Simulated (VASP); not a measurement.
# CaGe2Pd2 (I4/mmm) in VASP: single point with PBEsol

Aim: the single point of CaGe2Pd2 with PBEsol.

Program: VASP 6.6.1. These are calculated values, not measurements. Logs are shortened: lines on timing, memory, paths and dates and some standing lists are left out, and cuts for length are marked.

### 1 The cell of the first run

The structure is tetragonal, space group I4/mmm (No. 139). Conventional cell: a = 4.269 Å, b = 4.269 Å, c = 10.099 Å, α = 90.00°, β = 90.00°, γ = 90.00°. Ca (site symmetry 4/mmm) has 10 Ge at 3.27 to 3.80 Å and 8 Pd at 3.31 Å and 4 Ca at 4.27 Å within 4.3 Å. Within 3.3 Å of Ge (site symmetry 4mm) lie 4 Pd at 2.49 Å and 1 Ge at 2.50 Å and 4 Ca at 3.27 Å. Pd (site symmetry -4m2) has 4 Ge at 2.49 Å and 4 Pd at 3.02 Å and 4 Ca at 3.31 Å within 3.4 Å.

### 2 Single point, PBEsol

INCAR reads:

```
SYSTEM = CaGe2Pd2
PREC     = Accurate       ! precision mode
ENCUT    = 520            ! plane-wave cutoff, eV
EDIFF    = 1E-6           ! SCF threshold, eV
ISMEAR   = 0              ! smearing method
SIGMA    = 0.1            ! smearing width, eV
LREAL    = .False.        ! projectors in reciprocal space
LASPH    = .True.         ! aspherical terms in the spheres
NELM     = 100            ! most SCF steps
ALGO     = Normal         ! electronic algorithm
ISIF     = 2              ! what is computed and relaxed
LWAVE    = .False.        ! write WAVECAR
LCHARG   = .False.        ! write CHGCAR
GGA      = PS             ! functional
NBANDS   = 37             ! bands
```

KPOINTS reads:

```
Automatic mesh
0
Gamma
  12 12 12
  0 0 0
```

POSCAR reads:

```
CaGe2Pd2
1.0
   -2.1343157493      2.1343157493      5.0493232209
    2.1343157493     -2.1343157493      5.0493232209
    2.1343157493      2.1343157493     -5.0493232209
Ca Ge Pd
1 2 2
Direct
    0.0000000000      0.0000000000      0.0000000000
    0.3762233792      0.3762233792      0.0000000000
    0.6237766208      0.6237766208      0.0000000000
    0.7500000000      0.2500000000      0.5000000000
    0.2500000000      0.7500000000      0.5000000000
```

Potentials or basis: VASP PAW PBE potentials, release 64 (Ca_sv, Ge_d, Pd).

Launch:

```sh
$ cat potpaw_PBE.64/Ca_sv/POTCAR potpaw_PBE.64/Ge_d/POTCAR potpaw_PBE.64/Pd/POTCAR > POTCAR
$ mpirun -np 1 vasp_std > vasp.out
```

OUTCAR:

```text
SYSTEM = CaGe2Pd2
   PREC = Accurate
   ENCUT = 520
   EDIFF = 1E-6
   ISMEAR = 0
   LREAL = .False.
   LASPH = .True.
   NELM = 100
   ISIF = 2
   GGA = PS

 ion  position               nearest neighbor table
   1  0.000  0.000  0.000-   4 3.31   5 3.31   4 3.31   5 3.31   4 3.31   5 3.31   4 3.31   5 3.31

   2  0.376  0.376  0.000-   4 2.49   5 2.49   5 2.49   4 2.49   3 2.50
   3  0.624  0.624  0.000-   4 2.49   5 2.49   5 2.49   4 2.49   2 2.50
   4  0.750  0.250  0.500-   3 2.49   2 2.49   2 2.49   3 2.49   5 3.02   5 3.02   5 3.02   5 3.02
                             1 3.31   1 3.31   1 3.31   1 3.31
   5  0.250  0.750  0.500-   3 2.49   2 2.49   2 2.49   3 2.49   4 3.02   4 3.02   4 3.02   4 3.02
                             1 3.31   1 3.31   1 3.31   1 3.31

  LATTYP: Found a body centered tetragonal cell.
 ALAT       =     4.2686314986
 C/A-ratio  =     2.3657808000

  Lattice vectors:

 A1 = (  -2.1343157493,   2.1343157493,   5.0493232209)
 A2 = (   2.1343157493,  -2.1343157493,   5.0493232209)
 A3 = (   2.1343157493,   2.1343157493,  -5.0493232209)

Analysis of symmetry for initial positions (statically):
=====================================================================
 Subroutine PRICEL returns:
 Original cell was already a primitive cell.

 Routine SETGRP: Setting up the symmetry group for a
 body centered tetragonal supercell.

 Subroutine GETGRP returns: Found 16 space group operations
 (whereof 16 operations were pure point group operations)
 out of a pool of 16 trial point group operations.

The static configuration has the point symmetry D_4h.

Analysis of symmetry for dynamics (positions and initial velocities):
=====================================================================
 Subroutine PRICEL returns:
 Original cell was already a primitive cell.

 Routine SETGRP: Setting up the symmetry group for a
 body centered tetragonal supercell.

 Subroutine GETGRP returns: Found 16 space group operations
 (whereof 16 operations were pure point group operations)
 out of a pool of 16 trial point group operations.

The dynamic configuration has the point symmetry D_4h.

 Subroutine INISYM returns: Found 16 space group operations
 (whereof 16 operations are pure point group operations),
 and found     1 'primitive' translations

----------------------------------------------------------------------------------------

                                     Primitive cell

  volume of cell :      92.0048

  direct lattice vectors                    reciprocal lattice vectors
    -2.134315749  2.134315749  5.049323221     0.000000000  0.234267118  0.099023172
     2.134315749 -2.134315749  5.049323221     0.234267118  0.000000000  0.099023172
     2.134315749  2.134315749 -5.049323221     0.234267118  0.234267118  0.000000000

  length of vectors
     5.882709616  5.882709616  5.882709616     0.254335745  0.254335745  0.331303736

  position of ions in fractional coordinates (direct lattice)
     0.000000000  0.000000000  0.000000000
     0.376223379  0.376223379  0.000000000
     0.623776621  0.623776621  0.000000000
     0.750000000  0.250000000  0.500000000
     0.250000000  0.750000000  0.500000000

  ion indices of the primitive-cell ions
   primitive index   ion index
                 1           1
                 2           2
                 3           3
                 4           4
                 5           5

----------------------------------------------------------------------------------------

 KPOINTS: Automatic mesh

Automatic generation of k-mesh.
 Grid dimensions read from file:
 generate k-points for:   12   12   12

 Generating k-lattice:

  Cartesian coordinates                     Fractional coordinates (reciprocal lattice)
     0.000000000  0.019522260  0.008251931     0.083333333  0.000000000 -0.000000000
     0.019522260  0.000000000  0.008251931     0.000000000  0.083333333 -0.000000000
     0.019522260  0.019522260  0.000000000     0.000000000  0.000000000  0.083333333

  Length of vectors
     0.021194645  0.021194645  0.027608645

  Shift w.r.t. Gamma in fractional coordinates (k-lattice)
     0.000000000  0.000000000  0.000000000

 Subroutine IBZKPT returns following result:
 ===========================================

 Found    163 irreducible k-points:

 Following reciprocal coordinates:
            Coordinates               Weight
  0.000000  0.000000  0.000000      1.000000
  0.083333  0.000000 -0.000000      8.000000
  0.166667  0.000000  0.000000      8.000000
  0.250000  0.000000 -0.000000      8.000000
  0.333333 -0.000000  0.000000      8.000000
  0.416667  0.000000 -0.000000      8.000000
[... 16 lines left out ...]
  0.500000  0.166667 -0.000000     16.000000
 -0.416667  0.166667  0.000000     16.000000
 [... further k-points ...]
   k-points           NKPTS =    163   k-points in BZ     NKDIM =    163   number of bands    NBANDS=     37
   number of dos      NEDOS =    301   number of ions     NIONS =      5
   total plane-waves  NPLWV = 110592
   dimension x,y,z NGX =    48 NGY =   48 NGZ =   48
   dimension x,y,z NGXF=    96 NGYF=   96 NGZF=   96
   ions per type =               1   2   2
   NGX,Y,Z   is equivalent  to a cutoff of  13.56, 13.56, 13.56 a.u.
   NGXF,Y,Z  is equivalent  to a cutoff of  27.13, 27.13, 27.13 a.u.
 SYSTEM =  CaGe2Pd2
   PREC   = accura    normal or accurate (medium, high low for compatibility)
   ISTART =      0    job   : 0-new  1-cont  2-samecut
   ICHARG =      2    charge: 1-file 2-atom 10-const
   ISPIN  =      1    spin polarized calculation?
   LNONCOLLINEAR =      F non collinear calculations
   LSORBIT =      F    spin-orbit coupling
   LASPH  =      T    aspherical Exc in radial PAW
   ENCUT  =  520.0 eV  38.22 Ry    6.18 a.u.  10.94 10.94 10.94*2*pi/ulx,y,z
   NELM   =    100;   NELMIN=  2; NELMDL= -5     # of ELM steps
   EDIFF  = 0.1E-05   stopping-criterion for ELM
   LREAL  =      F    real-space projection
   EDIFFG = 0.1E-04   stopping-criterion for IOM
   NSW    =      0    number of steps for IOM
   IBRION =     -1    ionic relax: 0-MD 1-quasi-New 2-CG
   NFREE  =      0    steps in history (QN), initial steepest desc. (CG)
   ISIF   =      2    stress and relaxation
   ISYM   =      2    0-nonsym 1-usesym 2-fastsym
   POTIM  = 0.5000    time-step for ionic-motion
   TEBEG  =    0.0;   TEEND  =   0.0 temperature during run
   PSTRESS=    0.0 pullay stress
   NELECT =      58.0000    total number of electrons
   NUPDOWN=      -1.0000    fix difference up-down
   EMIN   =  10.00;   EMAX   =-10.00  energy-range for DOS
   EFERMI =   0.00;   METHOD = LEGACY
   ISMEAR =     0;   SIGMA  =   0.10  broadening in eV -4-tet -1-fermi 0-gaus
   EFERMI_NEDOS =   21; number of points for ismear=-14 and -15
   IALGO  =     38    algorithm
   IMIX   =      4    mixing-type and parameters
     AMIX     =   0.40;   BMIX     =  1.00
     AMIX_MAG =   1.60;   BMIX_MAG =  1.00
  volume/ion in A,a.u.               =      18.40       124.18
  Fermi-wavevector in a.u.,A,eV,Ry     =   1.403721  2.652647 26.809347  1.970431
  Thomas-Fermi vector in A             =   2.526354
   LORBIT       =      0    0 simple, 1 ext, 2 COOP (PROOUT), +10 PAW based schemes
   GGA     = PS    functional components
   LHFCALC =     F    Hartree Fock is set to
   AEXX    =    0.0000 exact exchange contribution
   IVDW    =     0    specifies the selected vdW correction
   LEPSILON=     F    determine dielectric tensor
   LRPA    =     F    only Hartree local field effects (RPA)
 non-spin polarized calculation
 Gauss-broadening in eV      SIGMA  =   0.10
  energy-cutoff  :      520.00
  volume of cell :       92.00
 maximum number of plane-waves:      2504
 NGX is ok and might be reduce to    48
   NGX = 21   NGY = 21   NGZ = 21

 number of electron      58.0000009 magnetization

 Free energy of the ion-electron system (eV)
  ---------------------------------------------------
  ext. energy  EPLUGINS =         0.00000000
  ---------------------------------------------------
  free energy    TOTEN  =       -27.64541251 eV

  energy without entropy =      -27.63085073  energy(sigma->0) =      -27.63813162

 E-fermi :   7.0338     XC(G=0): -11.4877

 val. band max:        7.0320959541   @ k =  -0.3333   0.4167   0.1667
 cond. band min:       7.0351978153   @ k =   0.5000   0.2500   0.0833
 fundamental gap:      0.0031018612
 Fermi energy:         7.0338336231

 k-point     1 :       0.0000    0.0000    0.0000
  band No.  band energies     occupation
      1     -33.6416      2.00000
      2     -17.4621      2.00000
      3     -17.3918      2.00000
      4     -17.3918      2.00000
      5     -17.3360      2.00000
      6     -17.3290      2.00000
[... 29 lines left out ...]
     36      11.7620      0.00000
     37      11.9796      0.00000

 k-point     2 :       0.0833    0.0000   -0.0000
  band No.  band energies     occupation
      1     -33.6415      2.00000
      2     -17.4621      2.00000
      3     -17.3921      2.00000
      4     -17.3918      2.00000
      5     -17.3361      2.00000
      6     -17.3288      2.00000
[... 29 lines left out ...]
     36      11.6618      0.00000
     37      11.9600      0.00000

 k-point     3 :       0.1667    0.0000    0.0000
  band No.  band energies     occupation
      1     -33.6411      2.00000
      2     -17.4622      2.00000
      3     -17.3929      2.00000
      4     -17.3919      2.00000
      5     -17.3361      2.00000
      6     -17.3283      2.00000
[... 29 lines left out ...]
     36      11.7552      0.00000
     37      12.2369      0.00000

 k-point     4 :       0.2500    0.0000   -0.0000
  band No.  band energies     occupation
      1     -33.6407      2.00000
      2     -17.4623      2.00000
      3     -17.3940      2.00000
      4     -17.3920      2.00000
      5     -17.3361      2.00000
      6     -17.3276      2.00000
[... 29 lines left out ...]
     36      11.9606      0.00000
     37      12.0887      0.00000
[... 683 lines left out ...]
      1     -33.6395      2.00000
      2     -17.4623      2.00000
      3     -17.3965      2.00000
      4     -17.3936      2.00000
      5     -17.3359      2.00000
      6     -17.3258      2.00000
[... 29 lines left out ...]
     36      11.8179      0.00000
     37      12.4489      0.00000

 k-point    23 :       0.5000    0.1667   -0.0000
  band No.  band energies     occupation
      1     -33.6394      2.00000
      2     -17.4623      2.00000
      3     -17.3967      2.00000
      4     -17.3936      2.00000
      5     -17.3357      2.00000
      6     -17.3259      2.00000
[... 29 lines left out ...]
     36      11.6734      0.00000
     37      12.4533      0.00000

 k-point    24 :      -0.4167    0.1667    0.0000
  band No.  band energies     occupation
      1     -33.6395      2.00000
      2     -17.4622      2.00000
      3     -17.3963      2.00000
      4     -17.3934      2.00000
      5     -17.3355      2.00000
      6     -17.3262      2.00000
[... 29 lines left out ...]
     36      11.7952      0.00000
     37      12.4149      0.00000

 [... further k-points ...]

------------------------ aborting loop because EDIFF is reached ----------------------------------------

  FORCE on cell =-STRESS in cart. coord.  units (eV):
  Direction    XX          YY          ZZ          XY          YZ          ZX
  --------------------------------------------------------------------------------------
  -------------------------------------------------------------------------------------
  Total        0.0734502      0.0734502      0.0615370      0.0000000     -0.0000000      0.0000000
  in kB        1.2790660      1.2790660      1.0716094      0.0000000     -0.0000000      0.0000000
  external PRESSURE =       1.2099138 kB  Pullay stress =       0.0000000 kB

 VOLUME and BASIS-vectors are now :
 -----------------------------------------------------------------------------
  energy-cutoff  :      520.00
  volume of cell :       92.00
      direct lattice vectors                 reciprocal lattice vectors
    -2.134315749  2.134315749  5.049323221     0.000000000  0.234267118  0.099023172
     2.134315749 -2.134315749  5.049323221     0.234267118  0.000000000  0.099023172
     2.134315749  2.134315749 -5.049323221     0.234267118  0.234267118  0.000000000

 POSITION                                       TOTAL-FORCE (eV/Angst)
 -----------------------------------------------------------------------------------
      0.00000      0.00000      0.00000         0.000000      0.000000     -0.000000
      0.00000      0.00000      3.79935        -0.000000     -0.000000      0.013459
      0.00000      0.00000      6.29930        -0.000000     -0.000000     -0.013459
      0.00000      2.13432      2.52466         0.000000      0.000000      0.000000
      2.13432      0.00000      2.52466         0.000000      0.000000     -0.000000
 -----------------------------------------------------------------------------------
    total drift:                               -0.000000     -0.000000      0.000000

  FREE ENERGIE OF THE ION-ELECTRON SYSTEM (eV)
  ---------------------------------------------------
  free  energy   TOTEN  =       -27.6454125141 eV

  energy  without entropy=      -27.6308507293  energy(sigma->0) =      -27.63813162
```

Wall time 17 min (1 thread of Intel Xeon Platinum 8259CL at 2.50GHz (Skylake/Cascade Lake), shared host); peak memory 0.71 GiB.

What came out:

```yaml
Free_energy: -27.6454 eV
Pressure: 0.1 GPa
Largest_force: 0.013 eV/Å
Band_gap_on_the_k_mesh: zero (bands 29 and 30 overlap by 1.81 eV)
```

Forces in eV/Å, atoms in the order of the input:
```
Ca   0.000  0.000  0.000
Ge   0.000  0.000  0.013
Ge   0.000  0.000 -0.013
Pd   0.000  0.000  0.000
Pd   0.000  0.000  0.000
```

Caveat: the PAW data sets were made with another functional, which shifts forces and pressure a little.
